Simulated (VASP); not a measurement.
# VSi14C16 (a cell with a defect) in VASP: a series of runs

VSi14C16 (a cell with a defect) is run at these levels: PBE, LDA; tasks: single point.

Program: VASP 6.6.1. These are calculated values, not measurements. Logs are shortened: lines on timing, memory, paths and dates and some standing lists are left out, and cuts for length are marked.

## 1. The cell of the first run

The cell holds a defect, 31 atoms: a = 6.188 Å, b = 6.188 Å, c = 10.129 Å, α = 90.00°, β = 90.00°, γ = 120.00°.

## 2. Single point, PBE, collinear spin

The input, INCAR:

```
SYSTEM = VSi14C16
PREC = Accurate
ENCUT = 520
EDIFF = 1E-6
ISMEAR = -1
SIGMA = 0.01
LREAL = Auto
LASPH = .True.
NELM = 200
ALGO = Normal
ISIF = 2
LWAVE = .False.
LCHARG = .True.
ISPIN = 2
MAGMOM = 0 0 0 0 0 0 0 0 0 0 0 0 0 0 -0.13 0 0.01 0.1 0 0 0 0.36 0 0.01 0 0 0 0.02 0 0.3 0
LORBIT = 11
NUPDOWN = 1.0
LMAXMIX = 4
GGA = PE
LELF = .True.
LVHAR = .True.
NBANDS = 92
NELECT = 135.0
GGA_COMPAT = .False.
```

The input, KPOINTS:

```
Automatic mesh
0
Gamma
  1 1 1
  0 0 0
```

The input, POSCAR:

```
VSi14C16
1.0
    6.1879230256      0.0000000581      0.0000000000
   -3.0939615631      5.3588985078      0.0000000000
    0.0000000000      0.0000000000     10.1287833594
Si V C
14 1 16
Direct
    0.3362231835      0.1656977849      0.9378646930
    0.0017851877      0.0081706562      0.1922583057
    0.3339004976      0.6615468274      0.9374823293
    0.1605405112      0.8263943424      0.4381865785
    0.0014017236      0.5023011907      0.6827853804
    0.0014661335      0.4948126082      0.1923775366
    0.8346101482      0.1655829877      0.9391985941
    0.6596908870      0.3288916246      0.4379596927
    0.4953760529     -0.0059773511      0.6853862510
    0.4974412323     -0.0023063137      0.1896555590
    0.8398944288      0.6685885951      0.9366226427
    0.6563654343      0.8195727908      0.4386627985
    0.5115412971      0.5014782131      0.6825749736
    0.4897354767      0.4941847974      0.1911187585
    0.0107236128      0.0262164616      0.6792783333
    0.3488454619      0.1677488876      0.7535901382
    0.1637351459      0.3342703213      0.2444476808
   -0.0195885165     -0.0308060188      0.5043943407
    0.0013683081     -0.0010663521      0.0017169305
    0.3358064440      0.6610888773      0.7500680833
    0.1634507595      0.8341308946      0.2501327345
   -0.0153556227      0.5017249752      0.5019549116
    0.0001888976      0.4998815671      0.0016115696
    0.8226448469      0.1684797951      0.7527226791
    0.6627899766      0.3320043386      0.2497334443
    0.4944338771     -0.0074132621      0.5007855886
    0.4991420925     -0.0037026748      0.0016971910
    0.8496176124      0.6730125750      0.7539663409
    0.6622472617      0.8315622907      0.2495136854
    0.5138525021      0.5016648165      0.5036673503
    0.5050607617      0.4999692911     -0.0001689925
```

Potentials or basis: VASP PAW PBE potentials, release 64 (Si, V_sv, C).

Command:

```console
> cat potpaw_PBE.64/Si/POTCAR potpaw_PBE.64/V_sv/POTCAR potpaw_PBE.64/C/POTCAR > POTCAR
> mpirun -np 1 vasp_gam > vasp.out
```

OUTCAR:

```text
SYSTEM = VSi14C16
   PREC = Accurate
   ENCUT = 520
   EDIFF = 1E-6
   ISMEAR = -1
   LREAL = Auto
   LASPH = .True.
   NELM = 200
   ISIF = 2
   ISPIN = 2
   LORBIT = 11
   NUPDOWN = 1.0
   GGA = PE
   NELECT = 135.0

 ion  position               nearest neighbor table
   1  0.336  0.166  0.938-  16 1.87  27 1.89  31 1.90  19 1.91  11 3.07   3 3.08   7 3.08  10 3.10
                             7 3.10  14 3.11   9 3.11   3 3.11  11 3.11   2 3.14
   2  0.002  0.008  0.192-  17 1.83  21 1.89  29 1.91  19 1.93   6 3.01  14 3.01   4 3.09  10 3.09
                             7 3.10  10 3.10  12 3.11   1 3.14
   3  0.334  0.662  0.937-  31 1.89  20 1.90  23 1.90  27 1.91   1 3.08  11 3.08   7 3.08  14 3.10
                             7 3.11  11 3.11   1 3.11   9 3.11  10 3.13   5 3.14   6 3.14
   4  0.161  0.826  0.438-  22 1.86  18 1.86  26 1.90  21 1.91   5 3.03   6 3.06   9 3.08   2 3.09
                             8 3.09  12 3.09  10 3.10  12 3.10   8 3.10
   5  0.001  0.502  0.683-  22 1.83  28 1.87  20 1.92  24 1.93  15 2.98   4 3.03  13 3.03   9 3.05
                             8 3.08  11 3.11   3 3.14   9 3.14
   6  0.001  0.495  0.192-  17 1.81  25 1.91  21 1.91  23 1.93   2 3.01  14 3.02   4 3.06   8 3.09
                            10 3.09  10 3.10   7 3.11   3 3.14
   7  0.835  0.166  0.939-  24 1.89  19 1.90  23 1.90  27 1.91   3 3.08   1 3.08  11 3.09  11 3.10
                             2 3.10   1 3.10   3 3.11   6 3.11  10 3.11   9 3.15
   8  0.660  0.329  0.438-  30 1.83  22 1.86  25 1.91  26 1.91  13 3.02  12 3.05  10 3.08  14 3.08
                             9 3.08   5 3.08   4 3.09   6 3.09   4 3.10  12 3.14
   9  0.495  0.994  0.685-  16 1.85  26 1.87  24 1.88  20 1.90   5 3.05  12 3.08   4 3.08   8 3.08
                            13 3.09  13 3.10   1 3.11   3 3.11   5 3.14   7 3.15
  10  0.497  0.998  0.190-  29 1.87  21 1.89  25 1.89  27 1.90   8 3.08   2 3.09   6 3.09  14 3.09
                            14 3.10   6 3.10   4 3.10   2 3.10   1 3.10  12 3.10   7 3.11   3 3.13
  11  0.840  0.669  0.937-  28 1.85  23 1.88  19 1.89  31 1.91   1 3.07   3 3.08   7 3.09   7 3.10
                             3 3.11   5 3.11   1 3.11  13 3.12
  12  0.656  0.820  0.439-  30 1.83  18 1.86  26 1.90  29 1.92  13 3.00   8 3.05  14 3.05   9 3.08
                             4 3.09   4 3.10  10 3.10   2 3.11   8 3.14
  13  0.512  0.501  0.683-  30 1.81  20 1.92  16 1.93  28 1.95  12 3.00   8 3.02  15 3.02   5 3.03
                             9 3.09   9 3.10  11 3.12
  14  0.490  0.494  0.191-  17 1.83  25 1.89  29 1.90  31 1.94   2 3.01   6 3.02  12 3.05   8 3.08
                            10 3.09  10 3.10   3 3.10   1 3.11
  15  0.011  0.026  0.679-  18 1.80  24 1.93  16 1.97  28 2.04   5 2.98  13 3.02
  16  0.349  0.168  0.754-   9 1.85   1 1.87  13 1.93  15 1.97
  17  0.164  0.334  0.244-   6 1.81   2 1.83  14 1.83
  18  0.980  0.969  0.504-  15 1.80   4 1.86  12 1.86
  19  0.001  0.999  0.002-  11 1.89   7 1.90   1 1.91   2 1.93
  20  0.336  0.661  0.750-   3 1.90   9 1.90   5 1.92  13 1.92
  21  0.163  0.834  0.250-  10 1.89   2 1.89   4 1.91   6 1.91
  22  0.985  0.502  0.502-   5 1.83   4 1.86   8 1.86
  23  0.000  0.500  0.002-  11 1.88   7 1.90   3 1.90   6 1.93
  24  0.823  0.168  0.753-   9 1.88   7 1.89  15 1.93   5 1.93
  25  0.663  0.332  0.250-  10 1.89  14 1.89   6 1.91   8 1.91
  26  0.494  0.993  0.501-   9 1.87   4 1.90  12 1.90   8 1.91
  27  0.499  0.996  0.002-   1 1.89  10 1.90   7 1.91   3 1.91
  28  0.850  0.673  0.754-  11 1.85   5 1.87  13 1.95  15 2.04
  29  0.662  0.832  0.250-  10 1.87  14 1.90   2 1.91  12 1.92
  30  0.514  0.502  0.504-  13 1.81  12 1.83   8 1.83
  31  0.505  0.500  1.000-   3 1.89   1 1.90  11 1.91  14 1.94

  LATTYP: Found a hexagonal cell.
 ALAT       =     6.1879230256
 C/A-ratio  =     1.6368631797

  Lattice vectors:

 A1 = (   6.1879230256,   0.0000000581,   0.0000000000)
 A2 = (  -3.0939615631,   5.3588985078,   0.0000000000)
 A3 = (   0.0000000000,   0.0000000000,  10.1287833594)

Analysis of symmetry for initial positions (statically):
=====================================================================
 Subroutine PRICEL returns:
 Original cell was already a primitive cell.

 Routine SETGRP: Setting up the symmetry group for a
 hexagonal supercell.

 Subroutine GETGRP returns: Found  1 space group operations
 (whereof  1 operations were pure point group operations)
 out of a pool of 24 trial point group operations.

The static configuration has the point symmetry C_1 .

Analysis of symmetry for dynamics (positions and initial velocities):
=====================================================================
 Subroutine PRICEL returns:
 Original cell was already a primitive cell.

 Routine SETGRP: Setting up the symmetry group for a
 hexagonal supercell.

 Subroutine GETGRP returns: Found  1 space group operations
 (whereof  1 operations were pure point group operations)
 out of a pool of 24 trial point group operations.

The dynamic configuration has the point symmetry C_1 .

Analysis of structural, dynamic, and magnetic symmetry:
[... 145 lines left out ...]
   EDIFF  = 0.1E-05   stopping-criterion for ELM
   LREAL  =      T    real-space projection
   EDIFFG = 0.1E-04   stopping-criterion for IOM
   NSW    =      0    number of steps for IOM
   IBRION =     -1    ionic relax: 0-MD 1-quasi-New 2-CG
   NFREE  =      0    steps in history (QN), initial steepest desc. (CG)
   ISIF   =      2    stress and relaxation
   ISYM   =      2    0-nonsym 1-usesym 2-fastsym
   POTIM  = 0.5000    time-step for ionic-motion
   TEBEG  =    0.0;   TEEND  =   0.0 temperature during run
   PSTRESS=    0.0 pullay stress
   NELECT =     135.0000    total number of electrons
   NUPDOWN=       1.0000    fix difference up-down
   EMIN   =  10.00;   EMAX   =-10.00  energy-range for DOS
   EFERMI =   0.00;   METHOD = LEGACY
   ISMEAR =    -1;   SIGMA  =   0.01  broadening in eV -4-tet -1-fermi 0-gaus
   EFERMI_NEDOS =   21; number of points for ismear=-14 and -15
   IALGO  =     38    algorithm
   IMIX   =      4    mixing-type and parameters
     AMIX     =   0.40;   BMIX     =  1.00
     AMIX_MAG =   1.60;   BMIX_MAG =  1.00
  volume/ion in A,a.u.               =      10.83        73.12
  Fermi-wavevector in a.u.,A,eV,Ry     =   1.208167  2.283104 19.859971  1.459667
  Thomas-Fermi vector in A             =   2.343783
   LORBIT       =     11    0 simple, 1 ext, 2 COOP (PROOUT), +10 PAW based schemes
   GGA     = PE    functional components
   LHFCALC =     F    Hartree Fock is set to
   AEXX    =    0.0000 exact exchange contribution
   IVDW    =     0    specifies the selected vdW correction
   LEPSILON=     F    determine dielectric tensor
   LRPA    =     F    only Hartree local field effects (RPA)
 spin polarized calculation
  energy-cutoff  :      520.00
  volume of cell :      335.88
 maximum number of plane-waves:      4519
 NGX is ok and might be reduce to    48
   NGX = 23   NGY = 23   NGZ = 37

 number of electron     135.0000004 magnetization       1.0000016

 Free energy of the ion-electron system (eV)
  ---------------------------------------------------
  ext. energy  EPLUGINS =         0.00000000
  ---------------------------------------------------
  free energy    TOTEN  =      -198.75881403 eV

  energy without entropy =     -198.75881403  energy(sigma->0) =     -198.75881403

 E-fermi :   8.8055     XC(G=0): -11.1550

 val. band max:        8.6199271960   @ k =   0.0000   0.0000   0.0000
 cond. band min:       8.9911004898   @ k =   0.0000   0.0000   0.0000
 fundamental gap:      0.3711732938
 Fermi energy:         8.8167682756

 spin component 1

 k-point     1 :       0.0000    0.0000    0.0000
  band No.  band energies     occupation
      1     -55.2843      1.00000
      2     -29.4994      1.00000
      3     -29.3252      1.00000
      4     -28.8753      1.00000
      5      -7.7831      1.00000
      6      -6.5362      1.00000
[... 71 lines left out ...]
     78      11.6465      0.00000
     79      11.9159      0.00000
 Fermi energy:         8.8054944501

 spin component 2

 k-point     1 :       0.0000    0.0000    0.0000
  band No.  band energies     occupation
      1     -55.4537      1.00000
      2     -29.5679      1.00000
      3     -29.5248      1.00000
      4     -29.1108      1.00000
      5      -7.7659      1.00000
      6      -6.4868      1.00000
[... 71 lines left out ...]
     78      11.6742      0.00000
     79      11.9028      0.00000
 [bands above 79 left out]

------------------------ aborting loop because EDIFF is reached ----------------------------------------

  FORCE on cell =-STRESS in cart. coord.  units (eV):
  Direction    XX          YY          ZZ          XY          YZ          ZX
  --------------------------------------------------------------------------------------
  -------------------------------------------------------------------------------------
  Total       38.6131840     35.7551401     17.5579695     -0.7944132      3.2495131      0.5123533
  in kB      184.1910305    170.5577062     83.7543075     -3.7894775     15.5006943      2.4440066
  external PRESSURE =     146.1676814 kB  Pullay stress =       0.0000000 kB

 VOLUME and BASIS-vectors are now :
 -----------------------------------------------------------------------------
  energy-cutoff  :      520.00
  volume of cell :      335.88
      direct lattice vectors                 reciprocal lattice vectors
     6.187923026  0.000000058  0.000000000     0.161605112  0.093302757  0.000000000
    -3.093961563  5.358898508  0.000000000    -0.000000002  0.186605511  0.000000000
     0.000000000  0.000000000 10.128783359     0.000000000  0.000000000  0.098728541

 POSITION                                       TOTAL-FORCE (eV/Angst)
 -----------------------------------------------------------------------------------
      1.56786      0.88796      9.49943        -0.136100      0.232615      0.969722
     -0.01423      0.04379      1.94734        -0.040763      0.579181      0.657906
      0.01935      3.54516      9.49556        -0.000990     -0.027269      0.568062
     -1.56342      4.42856      4.43830         0.418310     -0.043277     -0.115985
     -1.54543      2.69178      6.91579         0.522933     -0.107342      0.248821
     -1.52186      2.65165      1.94855         0.274187     -0.066936      0.392272
[... 23 lines left out ...]
      1.62755      2.68837      5.10154         0.919655      0.363833      0.273269
      1.57839      2.67928     10.12707         0.041139      0.079026     -0.411464
 -----------------------------------------------------------------------------------
    total drift:                               -0.020515      0.043882     -0.028793

  FREE ENERGIE OF THE ION-ELECTRON SYSTEM (eV)
  ---------------------------------------------------
  free  energy   TOTEN  =      -198.7588140337 eV

  energy  without entropy=     -198.7588140303  energy(sigma->0) =     -198.75881403

 total charge

# of ion       s       p       d       tot
------------------------------------------
    1        0.677   1.000   0.000   1.677
    2        0.665   0.995   0.000   1.661
    3        0.674   0.995   0.000   1.669
    4        0.684   1.000   0.000   1.684
    5        0.679   1.000   0.000   1.679
    6        0.666   0.999   0.000   1.664
[... 23 lines left out ...]
   30        0.831   1.701   0.000   2.531
   31        0.784   1.781   0.000   2.565
--------------------------------------------------
tot         24.770  48.266   3.425  76.461

 magnetization (x)

# of ion       s       p       d       tot
------------------------------------------
    1        0.000   0.000   0.000   0.001
    2       -0.000   0.000   0.000   0.000
    3       -0.000   0.000   0.000   0.000
    4       -0.003  -0.004   0.000  -0.007
    5       -0.001  -0.002   0.000  -0.003
    6       -0.000  -0.000   0.000  -0.000
[... 23 lines left out ...]
   30        0.016   0.243   0.000   0.259
   31       -0.000   0.002   0.000   0.002
--------------------------------------------------
tot          0.018   0.632  -0.172   0.477
```

Wall time 3.6 min (1 thread of Intel Xeon (Emerald Rapids), shared host); peak memory 0.55 GiB.

Results:

```yaml
Free_energy: -198.7588 eV
Largest_force: 2.388 eV/Å
Net_moment: 1.00 μB per cell
Site_moments: Si +0.00, -0.01, -0.00 (each value once); V -0.17; C +0.01, +0.09, -0.00, +0.00, +0.31, +0.26 (each value once) μB
Valence_electrons_inside_the_program's_atomic_spheres: Si 1.68, 1.66, 1.67, 1.69, 1.71, 1.70 (each value once); V 12.03; C 2.57, 2.56, 2.52, 2.58, 2.50, 2.54, 2.53 (each value once)
```

Forces in eV/Å, atoms in the order of the input:
```
Si  -0.136  0.233  0.970
Si  -0.041  0.579  0.658
Si  -0.001 -0.027  0.568
Si   0.418 -0.043 -0.116
Si   0.523 -0.107  0.249
Si   0.274 -0.067  0.392
Si  -0.069  0.160  0.745
Si   0.378 -0.404 -0.276
Si   0.333 -0.441  0.303
Si  -0.191  0.089  0.677
Si  -0.241 -0.024  0.807
Si  -0.382  0.607 -0.272
Si  -0.400 -0.007  0.827
Si  -0.568 -0.195  0.388
V    0.541 -1.586  1.700
C    0.017  1.105 -1.144
C    0.315 -0.253 -2.257
C   -0.071 -0.786 -0.064
C   -0.035 -0.115 -0.647
C   -0.044 -0.274 -0.521
C    0.261 -0.193 -0.065
C   -1.020  0.755  0.283
C    0.052  0.016 -0.435
C   -0.348  0.660 -0.850
C    0.163 -0.263 -0.081
C   -0.117 -0.042 -0.734
C    0.130 -0.029 -0.336
C   -0.848  0.375 -0.679
C    0.147 -0.164  0.046
C    0.920  0.364  0.273
C    0.041  0.079 -0.411
```

Caveat: the k points lie up to 1.17 Å⁻¹ apart, too coarse for converged energies, forces and pressures; the cell carries a net charge on a neutralising background, which shifts energy and pressure; the cell is charged against a uniform background, so pressure and absolute levels hang on convention; the total moment is fixed, so each spin has its own Fermi level and the state may be an excited one.

## 3. Single point, LDA

The input, INCAR:

```
PREC = Accurate
ENCUT = 520
EDIFF = 1E-6
ISMEAR = -1
SIGMA = 0.01
LREAL = Auto
LASPH = T
NELM = 120
ALGO = Normal
ISIF = 2
LWAVE = F
LCHARG = F
NELECT = 134.0
NBANDS = 88
GGA_COMPAT = F
```

The input, KPOINTS:

```
Automatic mesh
0
Gamma
  1 1 1
  0.25 0.25 0.25
```

The input, POSCAR:

```
VSi14C16
1.0
    6.1879230256      0.0000000581      0.0000000000
   -3.0939615631      5.3588985078      0.0000000000
    0.0000000000      0.0000000000     10.1287833594
Si V C
14 1 16
Direct
    0.3368551877      0.1673336112      0.9387967946
    0.0030207448      0.0114805957      0.1920257976
    0.3327421771      0.6623045870      0.9368727807
    0.1617788940      0.8338693725      0.4358075760
   -0.0028813374      0.5019640554      0.6852591269
    0.0012376490      0.4985016944      0.1916274133
    0.8341665105      0.1675076009      0.9396037118
    0.6523918184      0.3168041965      0.4315687031
    0.4945736149     -0.0069127562      0.6851561044
    0.4969282594     -0.0024487604      0.1873547368
    0.8398783392      0.6711904520      0.9393053036
    0.6661718245      0.8288256583      0.4370582378
    0.5118629923      0.4999231401      0.6861500719
    0.4918879362      0.4982051448      0.1907680682
    0.0103186750      0.0252938079      0.6831077108
    0.3489345051      0.1673557849      0.7538521711
    0.1655911629      0.3396662743      0.2471095263
   -0.0114195263     -0.0189519887      0.5067113041
    0.0028908978      0.0032784348      0.0021779689
    0.3337254913      0.6593235390      0.7479052590
    0.1638344561      0.8372023613      0.2493422919
   -0.0326241071      0.5091859657      0.5017521618
    0.0003977517      0.5014482902      0.0015509528
    0.8220512483      0.1685911579      0.7522640990
    0.6614888025      0.3315450361      0.2468775741
    0.4926762893     -0.0114223529      0.5003220439
    0.4986340727     -0.0034852267      0.0003961224
    0.8483445364      0.6730280753      0.7559871073
    0.6647967295      0.8350243962      0.2496410572
    0.5382936043      0.5104708097      0.5054953429
    0.5036324952      0.5019135256      0.0001071739
```

Potentials or basis: VASP PAW LDA potentials, release 64 (Si, V_sv, C).

Command:

```console
> cat potpaw_LDA.64/Si/POTCAR potpaw_LDA.64/V_sv/POTCAR potpaw_LDA.64/C/POTCAR > POTCAR
> mpirun -np 1 vasp_std > vasp.out
```

It took 7.1 min on 1 thread of Intel Xeon 8481C, shared host; peak memory 0.4 GiB.

It converged, with:

```
Free energy   : -251.1508 eV
Largest force : 0.951 eV/Å
```

Forces on the atoms (eV/Å):
```
Si  -0.116  0.088  0.026
Si  -0.066 -0.081  0.033
Si  -0.022  0.078 -0.092
Si   0.000 -0.457  0.154
Si   0.227 -0.353 -0.413
Si  -0.244  0.171  0.038
Si  -0.093  0.004 -0.241
Si   0.338  0.313  0.292
Si   0.344 -0.026  0.025
Si  -0.140  0.136 -0.034
Si  -0.229  0.065  0.056
Si  -0.143  0.062 -0.024
Si   0.070  0.113  0.203
Si   0.012  0.075 -0.039
V    0.570 -0.342  0.112
C   -0.419  0.311 -0.149
C    0.226 -0.058 -0.171
C   -0.063 -0.032  0.260
C   -0.006 -0.015  0.087
C   -0.039  0.106  0.076
C    0.146 -0.157 -0.054
C   -0.302  0.070  0.099
C    0.115 -0.072  0.001
C   -0.108  0.211  0.186
C    0.137 -0.138 -0.069
C   -0.042  0.046 -0.020
C    0.119 -0.023  0.028
C   -0.916  0.161 -0.199
C    0.217 -0.078  0.044
C    0.354 -0.156 -0.280
C    0.070 -0.020  0.065
```

Levels at points of the mesh, in eV from the Fermi level:
```csv
k point,band 65,band 66,band 67,band 68,band 69,band 70
"(0.25, 0.25, 0.25)",-1.51,-0.96,-0.35,0.38,0.75,1.28
```

Caveat: the k points lie up to 0.59 Å⁻¹ apart; the cell carries a net charge on a neutralising background, which shifts energy and pressure; the cell is charged against a uniform background, so pressure and absolute levels hang on convention.

[end of part 1 of 2]
